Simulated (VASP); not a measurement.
# HgF (strained measured structure), PBE single-point calculation: the unnamed code's output and VASP's

```
Hg F
1.0
    -1.71891    1.71891    5.50737
     1.71891   -1.71891    5.50737
     1.71891    1.71891   -5.50737
Hg F
2 2
Direct
  0.11344 0.11344 0.00000
  0.88656 0.88656 0.00000
  0.31019 0.31019 0.00000
  0.68981 0.68981 0.00000
```

The unnamed code printed

```
SCF 1 converged in 7 iterations: F = -29242.460400 eV  dr2 = 1.72e-8
  greatest PAW one-centre occupation: 1.000 electrons in one spin orbital (limit 2), on the Hg atom at site 1 (counted from 0), in its partial waves of l = 0
NSCF: frozen V_eff on 9 k-points
SCF converged after 7 iterations
Free energy (F): -29242.460400 eV
Harris-Foulkes:  -29242.460400 eV  (|F-HF|=2.27e-8)
Internal energy: -29242.460400 eV  (E = F + TS)
E sigma→0 (E₀):  -29242.460400 eV
Fermi energy:    10.933660 eV
--- Per-component energies (eV) ---
  E_band       = -867.736701
  E_kinetic    = 1622.918889
  E_local      = -6422.745389  (includes V_loc(G=0)·N_el)
  E_nonlocal   = 295.332659
  E_hartree    = 2690.768152
  E_xc         = -600.188945
  E_vxc        = -728.838884  (∫ρ·V_xc dr)
  E_paw        = -20290.912527  (= ΣΔE_a)
  E_vpaw       = -1015.946832  (= ΣTr[D̂ρ^β])
  E_aug_tail   = 0.005844  (compensation charges beyond the density's cutoff)
  E_ewald      = -6537.639081
  E_smearing   = -0.000000  (= −TS)
  E_closure    = 0.000000  (closes the sum)
  Σ components = -29242.460400   (vs F -29242.460400, Δ=0.00e0)
--- Forces (eV/Å), atoms counted from 1 ---
  atom   1  Hg     0.00000000    -0.00000000    -0.06346188
  atom   2  Hg     0.00000000    -0.00000000     0.06346188
  atom   3  F      0.00000000    -0.00000000     0.13784693
  atom   4  F     -0.00000000     0.00000000    -0.13784693
  max |Σ_I F_I| component: 1.04e-17 eV/Å
--- Stress (GPa, compression-positive) ---
       10.835767       0.000000       0.000000
        0.000000      10.835767       0.000000
        0.000000      -0.000000      13.276549
  P = ⅓ Tr σ = 11.6494 GPa (116.494 kbar)
--- Band table (eV; the first three rows and the last of 102) ---
  k-point 0: bands = ["-102.6755", "-102.6640", "-51.3625", "-51.1507", "-51.1124", "-51.1124", "-51.0936", "-51.0936", "-12.1068", "-11.5074", "2.9511", "4.8021", "4.9162", "4.9162", "4.9965", "4.9965", "5.0176", "5.3886", "5.6830", "5.7832", "5.9095", "6.0592", "7.5267", "7.5267", "7.6142", "7.6968", "7.6968", "13.7903", "16.0956", "20.6569", "20.6569", "22.9833"]
  k-point 1: bands = ["-102.6754", "-102.6639", "-51.3623", "-51.1507", "-51.1131", "-51.1130", "-51.0942", "-51.0942", "-12.0676", "-11.5235", "2.9927", "4.7514", "4.8164", "4.8164", "4.8717", "4.9363", "5.2603", "5.4142", "5.4508", "5.9271", "5.9285", "6.1300", "7.0230", "7.5440", "7.7057", "7.8368", "8.4259", "13.9150", "16.4330", "19.5289", "19.5485", "22.1089"]
  k-point 2: bands = ["-102.6754", "-102.6639", "-51.3618", "-51.1507", "-51.1149", "-51.1147", "-51.0959", "-51.0957", "-11.9666", "-11.5688", "3.0845", "4.4788", "4.5074", "4.7718", "4.9341", "5.0403", "5.0973", "5.2547", "5.5158", "5.9905", "6.1060", "6.2743", "7.1006", "7.5625", "7.7101", "8.2315", "9.1334", "14.2680", "17.2127", "17.8247", "18.1477", "20.8120"]
  k-point 101: bands = ["-102.6754", "-102.6640", "-51.3609", "-51.1525", "-51.1128", "-51.1128", "-51.0932", "-51.0932", "-12.0955", "-11.5128", "3.2853", "4.0778", "4.2911", "4.2911", "4.7134", "5.0758", "5.1131", "5.7259", "5.8648", "6.1723", "6.1723", "7.0567", "7.0567", "7.5514", "7.5514", "7.8955", "8.7731", "11.3368", "18.1663", "21.0812", "21.0812", "22.0161"]
```

Each program uses its own PAW datasets. VASP's cell holds 38 valence electrons and the unnamed code's 54. The unnamed code's stress includes a Pulay correction; VASP's doesn't.

Q: What does VASP give for the same cell and level of theory?

A: gap between bands v and c 0.85 eV; least direct gap 2.54 eV; pressure 12.5 GPa; largest force 0.25 eV/Å.

From OUTCAR

```
k-points           NKPTS =    102   k-points in BZ     NKDIM =    102   number of bands    NBANDS=     27

   NELECT =      38.0000    total number of electrons

   dimension x,y,z NGX =    48 NGY =   48 NGZ =   48
   dimension x,y,z NGXF=    96 NGYF=   96 NGZF=   96

  energy-cutoff  :      520.00
  volume of cell :       65.09
      direct lattice vectors                 reciprocal lattice vectors
    -1.718912825  1.718912825  5.507368118     0.000000000  0.290881534  0.090787467
     1.718912825 -1.718912825  5.507368118     0.290881534  0.000000000  0.090787467
     1.718912825  1.718912825 -5.507368118     0.290881534  0.290881534  0.000000000

 k-points in reciprocal lattice and weights: KPOINTS created by Atomic Simulation Env
   0.00000000  0.00000000  0.00000000       0.001
   0.10000000  0.00000000  0.00000000       0.008
   0.20000000  0.00000000  0.00000000       0.008
   0.30000000  0.00000000 -0.00000000       0.008
   0.40000000  0.00000000 -0.00000000       0.008
   0.50000000  0.00000000  0.00000000       0.004
   0.10000000  0.10000000  0.00000000       0.008
   0.20000000  0.10000000  0.00000000       0.016
   ...

 E-fermi :   1.3262

 k-point     1 :       0.0000    0.0000    0.0000
  band No.  band energies     occupation
      1     -21.6597      2.00000
      2     -21.0545      2.00000
      3      -6.6122      2.00000
      4      -4.7499      2.00000
      5      -4.6448      2.00000
      6      -4.6448      2.00000
      7      -4.5561      2.00000
      8      -4.5561      2.00000
      9      -4.5336      2.00000
     10      -4.1638      2.00000
     11      -3.8676      2.00000
     12      -3.7865      2.00000
     13      -3.6405      2.00000
     14      -3.5045      2.00000
     15      -2.0095      2.00000
     16      -2.0095      2.00000
     17      -1.9354      2.00000
     18      -1.8526      2.00000
     19      -1.8526      2.00000
     20       4.2214      0.00000
     21       6.5505      0.00000
     22      11.1420      0.00000
     23      11.1420      0.00000
     24      13.5125      0.00000
     25      14.5186      0.00000
     26      14.7480      0.00000
     27      15.2231      0.00000

 k-point     2 :       0.1000    0.0000    0.0000
  band No.  band energies     occupation
      1     -21.6392      2.00000
      2     -21.0634      2.00000
      3      -6.5826      2.00000
      4      -4.8650      2.00000
      5      -4.7473      2.00000
      6      -4.7315      2.00000
      7      -4.6201      2.00000
      8      -4.4884      2.00000
      9      -4.3795      2.00000
     10      -4.2050      2.00000
     11      -3.9781      2.00000
     12      -3.6422      2.00000
     13      -3.6224      2.00000
     14      -3.4291      2.00000
     15      -2.4893      2.00000
     16      -1.9097      2.00000
     17      -1.8471      2.00000
     18      -1.8061      2.00000
     19      -1.3803      2.00000
     20       4.2138      0.00000
     21       6.7781      0.00000
     22       9.9522      0.00000
     23      11.2043      0.00000
     24      12.8175      0.00000
     25      14.6700      0.00000
     26      15.0920      0.00000
     27      15.2279      0.00000

 k-point     3 :       0.2000    0.0000    0.0000
  band No.  band energies     occupation
      1     -21.5815      2.00000
      2     -21.0900      2.00000
      3      -6.5037      2.00000
      4      -5.1980      2.00000
      5      -4.8394      2.00000
      6      -4.8170      2.00000
      7      -4.6497      2.00000
      8      -4.4622      2.00000
      9      -4.3273      2.00000
     10      -4.1994      2.00000
     11      -4.1003      2.00000
     12      -3.6299      2.00000
     13      -3.4453      2.00000
     14      -3.3607      2.00000
     15      -2.6139      2.00000
     16      -1.8103      2.00000
     17      -1.7058      2.00000
     18      -1.6819      2.00000
     19      -0.8072      2.00000
     20       4.2251      0.00000
     21       7.1927      0.00000
     22       8.2665      0.00000
     23      11.2903      0.00000
     24      11.3924      0.00000
     25      14.7836      0.00000
     26      15.2257      0.00000
     27      15.4996      0.00000

 ...

  Total        4.4474606      4.4474606      6.3423622      0.0000000      0.0000000      0.0000000
  in kB      109.4739760    109.4739760    156.1168648      0.0000000      0.0000000      0.0000000
  external PRESSURE =     125.0216056 kB  Pullay stress =       0.0000000 kB

 POSITION                                       TOTAL-FORCE (eV/Angst)
 -----------------------------------------------------------------------------------
      0.00000      0.00000      1.24950         0.000000      0.000000     -0.039512
      0.00000      0.00000      9.76523         0.000000      0.000000      0.039512
      0.00000      0.00000      3.41664         0.000000      0.000000      0.250957
      0.00000      0.00000      7.59810        -0.000000     -0.000000     -0.250957
 -----------------------------------------------------------------------------------
    total drift:                                0.000000      0.000000     -0.000000

  FREE ENERGIE OF THE ION-ELECTRON SYSTEM (eV)
  ---------------------------------------------------
  free  energy   TOTEN  =        -8.2833911355 eV

  energy  without entropy=       -8.2833911355  energy(sigma->0) =       -8.28339114
```

The PBE single point behind this (4 atoms in its input) took 5.7 min of wall time on one MPI rank of Intel Xeon Platinum 8488C. Launch command: `mpirun -np 1 vasp_std`. The host was shared with other jobs.
